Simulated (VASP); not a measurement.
# Ac in VASP: further runs

Ac is run at these levels: PBEsol; tasks: single point.

All numbers are computed with VASP 6.6.1; they aren't measurements. Logs are shortened: lines on timing, memory, paths and dates and some standing lists are left out, and cuts for length are marked.

### 1 The cell of the first run

Symmetry: Fm-3m, No. 225, cubic system. Conventional cell: a = 5.311 Å, b = 5.311 Å, c = 5.311 Å, α = 90.00°, β = 90.00°, γ = 90.00°. Ac (site symmetry m-3m) has 12 Ac at 3.76 Å within 4.9 Å.

### 2 Single point, PBEsol

INCAR

```
  PREC = Accurate
  ENCUT = 500
  EDIFF = 1E-6
  ISMEAR = -1
  SIGMA = 0.05
  LREAL = False
  LASPH = True
  NELM = 200
  ALGO = Normal
  ISIF = 2
  LWAVE = False
  LCHARG = False
  GGA = PS
  NBANDS = 12
  GGA_COMPAT = False
  LMAXMIX = 6
```

KPOINTS

```
regular mesh
0
Gamma
  7 7 7
```

POSCAR

```
Ac
1.0
    0.0000000000      2.6555000000      2.6555000000
    2.6555000000      0.0000000000      2.6555000000
    2.6555000000      2.6555000000      0.0000000000
Ac
1
Direct
    0.0000000000      0.0000000000      0.0000000000
```

Potentials or basis: VASP PAW PBE potentials, release 64 (Ac).

Run with:

```sh
> cat potpaw_PBE.64/Ac/POTCAR > POTCAR
> mpirun -np 1 vasp_std > vasp.out
```

OUTCAR:

```text
PREC = Accurate
   ENCUT = 500
   EDIFF = 1E-6
   ISMEAR = -1
   LREAL = False
   LASPH = True
   NELM = 200
   ISIF = 2
   GGA = PS

 ion  position               nearest neighbor table
   1  0.000  0.000  0.000-

  LATTYP: Found a face centered cubic cell.
 ALAT       =     5.3110000000

  Lattice vectors:

 A1 = (   0.0000000000,   2.6555000000,   2.6555000000)
 A2 = (   2.6555000000,   0.0000000000,   2.6555000000)
 A3 = (   2.6555000000,   2.6555000000,   0.0000000000)

Analysis of symmetry for initial positions (statically):
=====================================================================
 Subroutine PRICEL returns:
 Original cell was already a primitive cell.

 Routine SETGRP: Setting up the symmetry group for a
 face centered cubic supercell.

 Subroutine GETGRP returns: Found 48 space group operations
 (whereof 48 operations were pure point group operations)
 out of a pool of 48 trial point group operations.

The static configuration has the point symmetry O_h .

Analysis of symmetry for dynamics (positions and initial velocities):
=====================================================================
 Subroutine PRICEL returns:
 Original cell was already a primitive cell.

 Routine SETGRP: Setting up the symmetry group for a
 face centered cubic supercell.

 Subroutine GETGRP returns: Found 48 space group operations
 (whereof 48 operations were pure point group operations)
 out of a pool of 48 trial point group operations.

The dynamic configuration has the point symmetry O_h .

 Subroutine INISYM returns: Found 48 space group operations
 (whereof 48 operations are pure point group operations),
 and found     1 'primitive' translations

----------------------------------------------------------------------------------------

                                     Primitive cell

  volume of cell :      37.4515

  direct lattice vectors                    reciprocal lattice vectors
     0.000000000  2.655500000  2.655500000    -0.188288458  0.188288458  0.188288458
     2.655500000  0.000000000  2.655500000     0.188288458 -0.188288458  0.188288458
     2.655500000  2.655500000  0.000000000     0.188288458  0.188288458 -0.188288458

  length of vectors
     3.755444115  3.755444115  3.755444115     0.326125176  0.326125176  0.326125176

[... 76 lines left out ...]
   NSW    =      0    number of steps for IOM
   IBRION =     -1    ionic relax: 0-MD 1-quasi-New 2-CG
   NFREE  =      0    steps in history (QN), initial steepest desc. (CG)
   ISIF   =      2    stress and relaxation
   ISYM   =      2    0-nonsym 1-usesym 2-fastsym
   POTIM  = 0.5000    time-step for ionic-motion
   TEBEG  =    0.0;   TEEND  =   0.0 temperature during run
   PSTRESS=    0.0 pullay stress
   NELECT =      11.0000    total number of electrons
   NUPDOWN=      -1.0000    fix difference up-down
   EMIN   =  10.00;   EMAX   =-10.00  energy-range for DOS
   EFERMI =   0.00;   METHOD = LEGACY
   ISMEAR =    -1;   SIGMA  =   0.05  broadening in eV -4-tet -1-fermi 0-gaus
   EFERMI_NEDOS =   21; number of points for ismear=-14 and -15
   IALGO  =     38    algorithm
   IMIX   =      4    mixing-type and parameters
     AMIX     =   0.40;   BMIX     =  1.00
     AMIX_MAG =   1.60;   BMIX_MAG =  1.00
  volume/ion in A,a.u.               =      37.45       252.74
  Fermi-wavevector in a.u.,A,eV,Ry     =   1.088218  2.056435 16.112283  1.184219
  Thomas-Fermi vector in A             =   2.224395
   LORBIT       =      0    0 simple, 1 ext, 2 COOP (PROOUT), +10 PAW based schemes
   GGA     = PS    functional components
   LHFCALC =     F    Hartree Fock is set to
   AEXX    =    0.0000 exact exchange contribution
   IVDW    =     0    specifies the selected vdW correction
   LEPSILON=     F    determine dielectric tensor
   LRPA    =     F    only Hartree local field effects (RPA)
 non-spin polarized calculation
  energy-cutoff  :      500.00
  volume of cell :       37.45
 maximum number of plane-waves:       966
   NGX = 13   NGY = 13   NGZ = 13

 number of electron      11.0000001 magnetization

 Free energy of the ion-electron system (eV)
  ---------------------------------------------------
  ext. energy  EPLUGINS =         0.00000000
  ---------------------------------------------------
  free energy    TOTEN  =        -4.48817279 eV

  energy without entropy =       -4.48018125  energy(sigma->0) =       -4.48417702

 E-fermi :   7.5413     XC(G=0): -10.2884

 val. band max:        7.4454178774   @ k =   0.2857   0.1429   0.0000
 cond. band min:       7.5983747372   @ k =  -0.4286   0.2857   0.0000
 fundamental gap:      0.1529568598
 Fermi energy:         7.5412775382

 k-point     1 :       0.0000    0.0000    0.0000
  band No.  band energies     occupation
      1     -27.7895      2.00000
      2      -6.5292      2.00000
      3      -6.5292      2.00000
      4      -6.5292      2.00000
      5       3.2289      2.00000
      6       9.2200      0.00000
      7       9.2200      0.00000
      8       9.2200      0.00000
      9      10.0024      0.00000
     10      11.7179      0.00000
     11      11.7179      0.00000
     12      11.7179      0.00000
[... 271 lines left out ...]
 k-point    20 :      -0.2857    0.4286    0.1429
  band No.  band energies     occupation
      1     -27.5303      2.00000
      2      -8.0731      2.00000
      3      -7.9547      2.00000
      4      -7.2580      2.00000
      5       6.4364      2.00000
      6       7.7295      0.04528
      7       8.8254      0.00000
      8       9.6752      0.00000
      9      11.9091      0.00000
     10      12.0238      0.00000
     11      13.4122      0.00000
     12      13.5703      0.00000

------------------------ aborting loop because EDIFF is reached ----------------------------------------

  FORCE on cell =-STRESS in cart. coord.  units (eV):
  Direction    XX          YY          ZZ          XY          YZ          ZX
  --------------------------------------------------------------------------------------
  -------------------------------------------------------------------------------------
  Total        0.7830744      0.7830744      0.7830744      0.0000000      0.0000000      0.0000000
  in kB       33.4999934     33.4999934     33.4999934      0.0000000      0.0000000      0.0000000
  external PRESSURE =      33.4999934 kB  Pullay stress =       0.0000000 kB

 VOLUME and BASIS-vectors are now :
 -----------------------------------------------------------------------------
  energy-cutoff  :      500.00
  volume of cell :       37.45
      direct lattice vectors                 reciprocal lattice vectors
     0.000000000  2.655500000  2.655500000    -0.188288458  0.188288458  0.188288458
     2.655500000  0.000000000  2.655500000     0.188288458 -0.188288458  0.188288458
     2.655500000  2.655500000  0.000000000     0.188288458  0.188288458 -0.188288458

 POSITION                                       TOTAL-FORCE (eV/Angst)
 -----------------------------------------------------------------------------------
      0.00000      0.00000      0.00000         0.000000     -0.000000     -0.000000
 -----------------------------------------------------------------------------------
    total drift:                                0.000000      0.000000      0.000000

  FREE ENERGIE OF THE ION-ELECTRON SYSTEM (eV)
  ---------------------------------------------------
  free  energy   TOTEN  =        -4.4881727920 eV

  energy  without entropy=       -4.4801812468  energy(sigma->0) =       -4.48417702
```

stdout:

```text
POSCAR found type information on POSCAR Ac
 POSCAR found :  1 types and       1 ions
 scaLAPACK will be used
 -----------------------------------------------------------------------------
|                                                                             |
|                                                                             |
|     You enforced a specific xc type in the INCAR file but a different       |
|     I HOPE YOU KNOW WHAT YOU ARE DOING!                                     |
|                                                                             |
 -----------------------------------------------------------------------------

 LDA part: xc-table for (Slater+PW92), standard interpolation
 POSCAR, INCAR and KPOINTS ok, starting setup
 FFT: planning ... GRIDC
 FFT: planning ... GRID_SOFT
 FFT: planning ... GRID
 WAVECAR not read
 entering main loop
```

It took 9.3 s on 1 thread of Intel Xeon Platinum 8375C at 2.90GHz (Ice Lake), shared host; peak memory 0.16 GiB.

What came out:

```
Free energy : -4.4882 eV
Pressure    : 3.3 GPa
```

Caveat: the PAW data sets were made with another functional, which shifts forces and pressure a little; spin-orbit coupling is left out, which moves the levels of the heavy elements.

### 3 Single point, PBEsol

This run uses another cell than the first one, of 37.08 Å³/atom, 0.990 times its volume.

INCAR

```
SYSTEM = Ac
PREC = Accurate
ENCUT = 500
EDIFF = 1E-6
ISMEAR = -1
SIGMA = 0.05
LREAL = .False.
LASPH = .True.
NELM = 200
ALGO = Normal
ISIF = 2
LWAVE = .False.
LCHARG = .False.
GGA = PS
NBANDS = 12
GGA_COMPAT = .False.
LMAXMIX = 6
```

KPOINTS

```
regular mesh
0
Gamma
  7 7 7
  0 0 0
```

POSCAR

```
Ac
1.0
    0.0000000000      2.6555000000      2.6289450000
    2.6555000000      0.0000000000      2.6289450000
    2.6555000000      2.6555000000      0.0000000000
Ac
1
Direct
    0.0000000000      0.0000000000      0.0000000000
```

Potentials or basis: VASP PAW PBE potentials, release 64 (Ac).

Run with:

```sh
> cat potpaw_PBE.64/Ac/POTCAR > POTCAR
> mpirun -np 1 vasp_std > vasp.out
```

Run time: 15 s. Hardware: 1 thread of Intel Xeon Platinum 8375C at 2.90GHz (Ice Lake), shared host; peak memory 0.17 GiB.

The run converged. Its results:

- Free energy: -4.4796 eV
- Pressure: 3.8 GPa

Stress tensor (GPa, compression positive):
```
3.63 0.00 0.00
0.00 3.63 0.00
0.00 0.00 4.04
```

Levels at points of the mesh, in eV from the Fermi level:
| k point | band 2 | band 3 | band 4 | band 5 | band 6 | band 7 | band 8 | band 9 |
| --- | --- | --- | --- | --- | --- | --- | --- | --- |
| (0.00, 0.00, 0.00) | -14.04 | -14.04 | -14.03 | -4.31 | 1.65 | 1.65 | 1.75 | 2.44 |

Caveat: the PAW data sets were made with another functional, which shifts forces and pressure a little; spin-orbit coupling is left out, which moves the levels of the heavy elements.
